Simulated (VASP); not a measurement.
# Ta3Ru in VASP: notebook

The runs below take Ta3Ru through single point, with PBEsol.

Program: VASP 6.6.1. These are calculated values, not measurements. Logs are shortened: lines on timing, memory, paths and dates and some standing lists are left out, and cuts for length are marked.

**1. The cell of the first run**

Symmetry: Cmmm, No. 65, orthorhombic system. The conventional cell has a = 3.360 Å, b = 4.716 Å, c = 8.873 Å, α = 90.00°, β = 90.00°, γ = 90.00°. Ta (site symmetry mm2) has 4 Ru at 2.69 to 3.15 Å and 10 Ta at 2.88 to 3.36 Å within 3.5 Å. Within 3.8 Å of Ta (site symmetry mmm) lie 14 Ta at 2.88 to 3.36 Å. Within 3.5 Å of Ru (site symmetry mmm) lie 8 Ta at 2.69 to 3.15 Å and 6 Ru at 2.90 to 3.36 Å.

**2. Single point, PBEsol (17.57 Å³/atom)**

Contents of INCAR:

```
PREC = Accurate
ENCUT = 520
EDIFF = 1E-6
ISMEAR = -1
SIGMA = 0.05
LREAL = F
LASPH = T
NELM = 80
ALGO = Fast
ISIF = 2
LWAVE = F
LCHARG = T
GGA = PS
LELF = T
LVHAR = T
NBANDS = 32
```

Contents of KPOINTS:

```
regular mesh
0
Gamma
  10 10 3
```

Contents of POSCAR:

```
Ta3Ru
1.0
    1.6801438983     -2.3578234455      0.0000000000
    1.6801438983      2.3578234455      0.0000000000
    0.0000000000      0.0000000000      8.8725718734
Ta Ru
3 1
Direct
    0.5000000000      0.5000000000      0.2361160000
    0.0000000000      0.0000000000      0.5000000000
    0.5000000000      0.5000000000      0.7638840000
    0.0000000000      0.0000000000      0.0000000000
```

Potentials or basis: VASP PAW PBE potentials, release 64 (Ta_pv, Ru_pv).

Command:

```
cat potpaw_PBE.64/Ta_pv/POTCAR potpaw_PBE.64/Ru_pv/POTCAR > POTCAR
mpirun -np 1 vasp_std > vasp.out
```

OUTCAR:

```text
PREC = Accurate
   ENCUT = 520
   EDIFF = 1E-6
   ISMEAR = -1
   LREAL = F
   LASPH = T
   NELM = 80
   ISIF = 2
   GGA = PS

 ion  position               nearest neighbor table
   1  0.500  0.500  0.236-   4 2.69   4 2.69   2 2.88   2 2.88   4 3.15   4 3.15   2 3.32   2 3.32

   2  0.000  0.000  0.500-   1 2.88   3 2.88   1 2.88   3 2.88   1 3.32   3 3.32   1 3.32   3 3.32

   3  0.500  0.500  0.764-   4 2.69   4 2.69   2 2.88   2 2.88   4 3.15   4 3.15   2 3.32   2 3.32

   4  0.000  0.000  0.000-   1 2.69   3 2.69   1 2.69   3 2.69   1 3.15   3 3.15   1 3.15   3 3.15

  LATTYP: Found a base centered orthorhombic cell.
 ALAT       =     3.3602877966
 B/A-ratio  =     1.4033461347
 C/A-ratio  =     2.6404202290

  Lattice vectors:

 A1 = (   1.6801438983,  -2.3578234455,   0.0000000000)
 A2 = (   1.6801438983,   2.3578234455,   0.0000000000)
 A3 = (   0.0000000000,   0.0000000000,   8.8725718734)

Analysis of symmetry for initial positions (statically):
=====================================================================
 Subroutine PRICEL returns:
 Original cell was already a primitive cell.

 Routine SETGRP: Setting up the symmetry group for a
 base centered orthorhombic supercell.

 Subroutine GETGRP returns: Found  8 space group operations
 (whereof  8 operations were pure point group operations)
 out of a pool of  8 trial point group operations.

The static configuration has the point symmetry D_2h.

Analysis of symmetry for dynamics (positions and initial velocities):
=====================================================================
 Subroutine PRICEL returns:
 Original cell was already a primitive cell.

 Routine SETGRP: Setting up the symmetry group for a
 base centered orthorhombic supercell.

 Subroutine GETGRP returns: Found  8 space group operations
 (whereof  8 operations were pure point group operations)
 out of a pool of  8 trial point group operations.

The dynamic configuration has the point symmetry D_2h.

 Subroutine INISYM returns: Found  8 space group operations
 (whereof  8 operations are pure point group operations),
 and found     1 'primitive' translations

----------------------------------------------------------------------------------------

                                     Primitive cell

  volume of cell :      70.2971

  direct lattice vectors                    reciprocal lattice vectors
     1.680143898 -2.357823445  0.000000000     0.297593558 -0.212059983  0.000000000
     1.680143898  2.357823445  0.000000000     0.297593558  0.212059983  0.000000000
     0.000000000  0.000000000  8.872571873     0.000000000  0.000000000  0.112706892

  length of vectors
     2.895205506  2.895205506  8.872571873     0.365419433  0.365419433  0.112706892

  position of ions in fractional coordinates (direct lattice)
     0.500000000  0.500000000  0.236116000
     0.000000000  0.000000000  0.500000000
     0.500000000  0.500000000  0.763884000
     0.000000000  0.000000000  0.000000000

  ion indices of the primitive-cell ions
   primitive index   ion index
                 1           1
                 2           2
                 3           3
                 4           4

----------------------------------------------------------------------------------------

 KPOINTS: regular mesh

Automatic generation of k-mesh.
 Grid dimensions read from file:
 generate k-points for:   10   10    3

 Generating k-lattice:

  Cartesian coordinates                     Fractional coordinates (reciprocal lattice)
     0.029759356 -0.021205998  0.000000000     0.100000000 -0.000000000  0.000000000
     0.029759356  0.021205998  0.000000000    -0.000000000  0.100000000  0.000000000
     0.000000000  0.000000000  0.037568964     0.000000000  0.000000000  0.333333333

  Length of vectors
     0.036541943  0.036541943  0.037568964

  Shift w.r.t. Gamma in fractional coordinates (k-lattice)
     0.000000000  0.000000000  0.000000000

 Subroutine IBZKPT returns following result:
 ===========================================

 Found     62 irreducible k-points:

 Following reciprocal coordinates:
            Coordinates               Weight
  0.000000  0.000000  0.000000      1.000000
  0.100000  0.000000  0.000000      4.000000
  0.200000  0.000000  0.000000      4.000000
  0.300000  0.000000  0.000000      4.000000
  0.400000  0.000000  0.000000      4.000000
  0.500000 -0.000000  0.000000      2.000000
[... 16 lines left out ...]
  0.300000  0.300000  0.000000      2.000000
  0.400000  0.300000  0.000000      4.000000
 [... further k-points ...]
   k-points           NKPTS =     62   k-points in BZ     NKDIM =     62   number of bands    NBANDS=     32
   number of dos      NEDOS =    301   number of ions     NIONS =      4
   total plane-waves  NPLWV =  40320
   dimension x,y,z NGX =    24 NGY =   24 NGZ =   70
   dimension x,y,z NGXF=    48 NGYF=   48 NGZF=  140
   ions per type =               3   1
[... 47 lines left out ...]
 maximum number of plane-waves:      1927
 NGX is ok and might be reduce to    24
   NGX = 11   NGY = 11   NGZ = 33

 number of electron      47.0000000 magnetization

 Free energy of the ion-electron system (eV)
  ---------------------------------------------------
  ext. energy  EPLUGINS =         0.00000000
  ---------------------------------------------------
  free energy    TOTEN  =       -48.05384152 eV

  energy without entropy =      -48.01528072  energy(sigma->0) =      -48.03456112

 E-fermi :   6.6006     XC(G=0): -12.8327

 val. band max:        6.5942861877   @ k =   0.1000   0.1000   0.3333
 cond. band min:       6.6034371619   @ k =   0.2000   0.2000   0.0000
 fundamental gap:      0.0091509742
 Fermi energy:         6.6006338268

 k-point     1 :       0.0000    0.0000    0.0000
  band No.  band energies     occupation
      1     -36.1248      2.00000
      2     -35.9407      2.00000
      3     -35.7663      2.00000
      4     -27.7686      2.00000
      5     -27.5496      2.00000
      6     -27.2017      2.00000
[... 24 lines left out ...]
     31      10.0954      0.00000
     32      10.2134      0.00000

 k-point     2 :       0.1000    0.0000    0.0000
  band No.  band energies     occupation
      1     -36.1216      2.00000
      2     -35.9542      2.00000
      3     -35.7808      2.00000
      4     -27.7506      2.00000
      5     -27.5508      2.00000
      6     -27.2375      2.00000
[... 24 lines left out ...]
     31       9.7992      0.00000
     32      10.1650      0.00000

 k-point     3 :       0.2000    0.0000    0.0000
  band No.  band energies     occupation
      1     -36.1134      2.00000
      2     -35.9986      2.00000
      3     -35.8092      2.00000
      4     -27.7079      2.00000
      5     -27.5662      2.00000
      6     -27.3812      2.00000
[... 24 lines left out ...]
     31      10.0916      0.00000
     32      10.1301      0.00000

 k-point     4 :       0.3000    0.0000    0.0000
  band No.  band energies     occupation
      1     -36.1032      2.00000
      2     -36.0668      2.00000
      3     -35.8301      2.00000
      4     -27.7198      2.00000
      5     -27.6381      2.00000
      6     -27.5765      2.00000
[... 24 lines left out ...]
     31      10.3460      0.00000
     32      10.7680      0.00000

 k-point     5 :       0.4000    0.0000    0.0000
  band No.  band energies     occupation
      1     -36.1279      2.00000
      2     -36.0951      2.00000
      3     -35.8404      2.00000
      4     -27.8489      2.00000
      5     -27.7856      2.00000
      6     -27.6960      2.00000
[... 584 lines left out ...]
     31       9.5170      0.00000
     32      10.1026      0.00000

 k-point    22 :      -0.2000    0.2000    0.0000
  band No.  band energies     occupation
      1     -36.1047      2.00000
      2     -35.9898      2.00000
      3     -35.8815      2.00000
      4     -27.6858      2.00000
      5     -27.5034      2.00000
      6     -27.3377      2.00000
[... 24 lines left out ...]
     31       8.9676      0.00000
     32       9.3506      0.00000

 k-point    23 :       0.3000    0.3000    0.0000
  band No.  band energies     occupation
      1     -36.0864      2.00000
      2     -36.0830      2.00000
      3     -35.9783      2.00000
      4     -27.6677      2.00000
      5     -27.6219      2.00000
      6     -27.5962      2.00000
[... 24 lines left out ...]
     31      10.7512      0.00000
     32      10.7727      0.00000

 k-point    24 :       0.4000    0.3000    0.0000
  band No.  band energies     occupation
      1     -36.1031      2.00000
      2     -36.0766      2.00000
      3     -36.0063      2.00000
      4     -27.7628      2.00000
      5     -27.7549      2.00000
      6     -27.6264      2.00000
[... 24 lines left out ...]
     31      10.9854      0.00000
     32      11.0591      0.00000

 [... further k-points ...]

------------------------ aborting loop because EDIFF is reached ----------------------------------------

  FORCE on cell =-STRESS in cart. coord.  units (eV):
  Direction    XX          YY          ZZ          XY          YZ          ZX
  --------------------------------------------------------------------------------------
  -------------------------------------------------------------------------------------
  Total       -5.5319448     -4.8658527     -5.5050030      0.0000000      0.0000000      0.0000000
  in kB     -126.0814333   -110.9001825   -125.4673878      0.0000000      0.0000000      0.0000000
  external PRESSURE =    -120.8163345 kB  Pullay stress =       0.0000000 kB

 VOLUME and BASIS-vectors are now :
 -----------------------------------------------------------------------------
  energy-cutoff  :      520.00
  volume of cell :       70.30
      direct lattice vectors                 reciprocal lattice vectors
     1.680143898 -2.357823445  0.000000000     0.297593558 -0.212059983  0.000000000
     1.680143898  2.357823445  0.000000000     0.297593558  0.212059983  0.000000000
     0.000000000  0.000000000  8.872571873     0.000000000  0.000000000  0.112706892

 POSITION                                       TOTAL-FORCE (eV/Angst)
 -----------------------------------------------------------------------------------
      1.68014      0.00000      2.09496         0.000000      0.000000     -0.153281
      0.00000      0.00000      4.43629         0.000000      0.000000      0.000000
      1.68014      0.00000      6.77762         0.000000      0.000000      0.153281
      0.00000      0.00000      0.00000         0.000000     -0.000000      0.000000
 -----------------------------------------------------------------------------------
    total drift:                                0.000000     -0.000000      0.000000

  FREE ENERGIE OF THE ION-ELECTRON SYSTEM (eV)
  ---------------------------------------------------
  free  energy   TOTEN  =       -48.0538415244 eV

  energy  without entropy=      -48.0152807162  energy(sigma->0) =      -48.03456112
```

It took 2.9 min on 1 thread of Intel Xeon Platinum 8488C (Sapphire Rapids), shared host; peak memory 0.27 GiB.

Results:

* Free energy: -48.0538 eV
* Pressure: -12.1 GPa
* Largest force: 0.153 eV/Å
* Band gap on the k mesh: zero (an odd number of electrons rules out a gap without spin polarisation)

Forces on the atoms (eV/Å):
```
Ta   0.000  0.000 -0.153
Ta   0.000  0.000  0.000
Ta   0.000  0.000  0.153
Ru   0.000  0.000  0.000
```

Stress tensor (GPa, compression positive):
```
-12.61   0.00   0.00
  0.00 -11.09   0.00
  0.00   0.00 -12.55
```

Caveat: the cell stands under tension; the PAW data sets were made with another functional, which shifts forces and pressure a little; spin-orbit coupling is left out, which moves the levels of the heavy elements.

**3. Single point, PBEsol (17.92 Å³/atom)**

This run uses another cell than the first one, of 17.92 Å³/atom.

Contents of INCAR:

```
PREC = Accurate
ENCUT = 520
EDIFF = 1E-6
ISMEAR = -1
SIGMA = 0.05
LREAL = False
LASPH = True
NELM = 100
ALGO = Fast
ISIF = 2
LWAVE = False
LCHARG = False
GGA = PS
NBANDS = 32
```

KPOINTS is that of step 2.

Contents of POSCAR:

```
Ta3Ru
1.0
    1.6910542293     -2.3731344163      0.0000000000
    1.6910542293      2.3731344163      0.0000000000
    0.0000000000      0.0000000000      8.9301875908
Ta Ru
3 1
Direct
    0.5000000000      0.5000000000      0.2361160000
    0.0000000000      0.0000000000      0.5000000000
    0.5000000000      0.5000000000      0.7638840000
    0.0000000000      0.0000000000      0.0000000000
```

Potentials or basis: VASP PAW PBE potentials, release 64 (Ta_pv, Ru_pv).

Command:

```
cat potpaw_PBE.64/Ta_pv/POTCAR potpaw_PBE.64/Ru_pv/POTCAR > POTCAR
mpirun -np 1 vasp_std > vasp.out
```

Run time: 2.8 min. Hardware: 1 thread of Intel Xeon Platinum 8488C (Sapphire Rapids), shared host; peak memory 0.27 GiB.

It converged, with:

| Item | Value |
| --- | --- |
| Free energy | -47.9352 eV |
| Pressure | -15.5 GPa |
| Largest force | 0.194 eV/Å |
| Band gap on the k mesh | zero (an odd number of electrons rules out a gap without spin polarisation) |

Forces in eV/Å, atoms in the order of the input:
```
Ta   0.000  0.000 -0.194
Ta   0.000  0.000  0.000
Ta   0.000  0.000  0.194
Ru   0.000  0.000  0.000
```

Stress tensor (GPa, compression positive):
```
-15.97   0.00   0.00
  0.00 -14.41   0.00
  0.00   0.00 -16.23
```

Levels at points of the mesh, in eV from the Fermi level:
```csv
k point,band 19,band 20,band 21,band 22,band 23,band 24,band 25,band 26,band 27,band 28
"(0.00, 0.00, 0.00)",-1.24,-1.22,-0.94,-0.79,-0.41,-0.06,0.29,0.94,1.79,1.99
"(0.50, 0.00, 0.00)",-2.02,-1.55,-1.24,-1.03,-0.10,0.11,1.09,1.16,2.61,3.06
"(0.50, 0.50, 0.00)",-2.50,-2.30,-0.11,-0.09,0.52,0.92,1.03,1.64,3.23,3.74
```

Caveat: the cell stands under tension; the PAW data sets were made with another functional, which shifts forces and pressure a little; spin-orbit coupling is left out, which moves the levels of the heavy elements.

**4. Single point, PBEsol (18.26 Å³/atom)**

This run uses another cell than the first one, of 18.26 Å³/atom.

Contents of INCAR:

```
SYSTEM = Ta3Ru
PREC = Accurate
ENCUT = 520
EDIFF = 1E-7
ISMEAR = -1
SIGMA = 0.05
LREAL = .FALSE.
LASPH = .TRUE.
NELM = 60
ALGO = Fast
ISIF = 2
LWAVE = .FALSE.
LCHARG = .FALSE.
GGA = PS
NBANDS = 32
```

Contents of KPOINTS:

```
Automatic mesh
0
G
  10 10 3
  0 0 0
```

Contents of POSCAR:

```
Ta3Ru
1.0
    1.7018255658     -2.3882503297      0.0000000000
    1.7018255658      2.3882503297      0.0000000000
    0.0000000000      0.0000000000      8.9870693002
Ta Ru
3 1
Direct
    0.5000000000      0.5000000000      0.2361160000
    0.0000000000      0.0000000000      0.5000000000
    0.5000000000      0.5000000000      0.7638840000
    0.0000000000      0.0000000000      0.0000000000
```

Command:

```
cat potpaw_PBE.64/Ta_pv/POTCAR potpaw_PBE.64/Ru_pv/POTCAR > POTCAR
mpirun -np 1 vasp_std > vasp.out
```

It took 2.9 min on 1 thread of Intel Xeon Platinum 8488C (Sapphire Rapids), shared host; peak memory 0.27 GiB.

The run converged. Its results:

| Quantity | Value |
| --- | --- |
| Free energy | -47.7885 eV |
| Pressure | -18.6 GPa |
| Largest force | 0.230 eV/Å |
| Band gap on the k mesh | zero (an odd number of electrons rules out a gap without spin polarisation) |

Forces in eV/Å, atoms in the order of the input:
```
Ta   0.000  0.000 -0.230
Ta   0.000  0.000  0.000
Ta   0.000  0.000  0.230
Ru   0.000  0.000  0.000
```

Stress tensor (GPa, compression positive):
```
-18.98   0.00   0.00
  0.00 -17.39   0.00
  0.00   0.00 -19.53
```

Levels at points of the mesh, in eV from the Fermi level:
```tsv
k point	band 20	band 21	band 22	band 23	band 24	band 25	band 26	band 27
(0.00, 0.00, 0.00)	-1.18	-0.90	-0.76	-0.39	-0.05	0.29	0.93	1.75
(0.50, 0.00, 0.00)	-1.51	-1.20	-1.00	-0.10	0.11	1.04	1.10	2.53
(0.50, 0.50, 0.00)	-2.24	-0.09	-0.09	0.52	0.87	0.99	1.61	3.16
```

Caveat: the cell stands under tension; the PAW data sets were made with another functional, which shifts forces and pressure a little; spin-orbit coupling is left out, which moves the levels of the heavy elements.

**5. Single point, PBEsol (atoms moved at random)**

Contents of INCAR:

```
SYSTEM = Ta3Ru
PREC     = Accurate       ! precision mode
ENCUT    = 520            ! plane-wave cutoff, eV
EDIFF    = 1E-6           ! SCF threshold, eV
ISMEAR   = -1             ! smearing method
SIGMA    = 0.05           ! smearing width, eV
LREAL    = .FALSE.        ! projectors in reciprocal space
LASPH    = .TRUE.         ! aspherical terms in the spheres
NELM     = 100            ! most SCF steps
ALGO     = Fast           ! electronic algorithm
ISIF     = 2              ! what is computed and relaxed
LWAVE    = .FALSE.        ! write WAVECAR
LCHARG   = .TRUE.         ! write CHGCAR
GGA      = PS             ! functional
LELF     = .TRUE.         ! ELF
LVHAR    = .TRUE.       
NBANDS   = 32             ! bands
```

KPOINTS is that of step 4.

Contents of POSCAR:

```
Ta3Ru
1.0
    1.6690900000     -2.3423110000      0.0000000000
    1.6690900000      2.3423110000      0.0000000000
    0.0000000000      0.0000000000      8.8141980000
Ta Ru
3 1
Direct
    0.5337480000      0.5185320000      0.2371620000
   -0.0024640000      0.0099280000      0.4998840000
    0.5020150000      0.4949200000      0.7610780000
    0.0033170000      0.0043190000      0.0011820000
```

Command:

```
cat potpaw_PBE.64/Ta_pv/POTCAR potpaw_PBE.64/Ru_pv/POTCAR > POTCAR
mpirun -np 1 vasp_std > vasp.out
```

It took 6.2 min on 1 thread of Intel Xeon Platinum 8488C (Sapphire Rapids), shared host; peak memory 0.41 GiB.

The run converged. Its results:

* Free energy: -48.1080 eV
* Pressure: -8.3 GPa
* Largest force: 0.524 eV/Å
* Band gap on the k mesh: zero (an odd number of electrons rules out a gap without spin polarisation)

Forces on the atoms (eV/Å):
```
Ta  -0.426  0.213 -0.219
Ta   0.217 -0.192 -0.020
Ta   0.059  0.146  0.406
Ru   0.150 -0.167 -0.167
```

Stress tensor (GPa, compression positive):
```
-9.17  0.05  0.05
 0.05 -7.32  0.10
 0.05  0.10 -8.40
```

Levels at points of the mesh, in eV from the Fermi level:
| k point | band 21 | band 22 | band 23 | band 24 | band 25 | band 26 | band 27 | band 28 |
| --- | --- | --- | --- | --- | --- | --- | --- | --- |
| (0.00, 0.00, 0.00) | -1.02 | -0.83 | -0.40 | -0.05 | 0.29 | 0.97 | 1.82 | 2.11 |
| (0.50, 0.00, 0.00) | -1.32 | -1.04 | -0.07 | 0.10 | 1.22 | 1.31 | 2.78 | 3.11 |
| (0.00, 0.50, 0.00) | -1.32 | -1.04 | -0.07 | 0.11 | 1.21 | 1.31 | 2.78 | 3.10 |
| (0.50, 0.50, 0.00) | -0.19 | -0.14 | 0.56 | 1.04 | 1.12 | 1.72 | 3.43 | 3.91 |

Caveat: the cell differs from its parent crystal (atoms moved at random); the cell stands under tension; the PAW data sets were made with another functional, which shifts forces and pressure a little; spin-orbit coupling is left out, which moves the levels of the heavy elements.

**6. Summary**

| cell | further INCAR settings | gap on the mesh (eV) | pressure (GPa) | largest force (eV/Å) |
| --- | --- | --- | --- | --- |
| a = 2.895, b = 2.895, c = 8.873 Å, angles 90.0, 90.0, 109.1°, 4 atoms, atomic positions A | ALGO = Fast; EDIFF = 1e-06; NBANDS = 32 | none | -12.1 | 0.15 |
| a = 2.914, b = 2.914, c = 8.930 Å, angles 90.0, 90.0, 109.1°, 4 atoms, atomic positions A | ALGO = Fast; EDIFF = 1e-06; NBANDS = 32 | none | -15.5 | 0.19 |
| a = 2.933, b = 2.933, c = 8.987 Å, angles 90.0, 90.0, 109.1°, 4 atoms, atomic positions A | ALGO = Fast; EDIFF = 1e-07; NBANDS = 32 | none | -18.6 | 0.23 |
| a = 2.876, b = 2.876, c = 8.814 Å, angles 90.0, 90.0, 109.1°, 4 atoms, atomic positions B | ALGO = Fast; EDIFF = 1e-06; NBANDS = 32 | none | -8.3 | 0.52 |

Alike in all rows: task single point; level PBEsol; potentials or basis VASP PAW PBE potentials, release 64 (Ta_pv, Ru_pv); no spin polarisation; k mesh 10 × 10 × 3; cutoff (eV) 520; smearing fermi-dirac 0.05 eV.

Caveats: the cell stands under tension; the PAW data sets were made with another functional, which shifts forces and pressure a little; spin-orbit coupling is left out, which moves the levels of the heavy elements.

Total energies depend on the potentials used, so only differences within one code and one set of settings carry meaning.
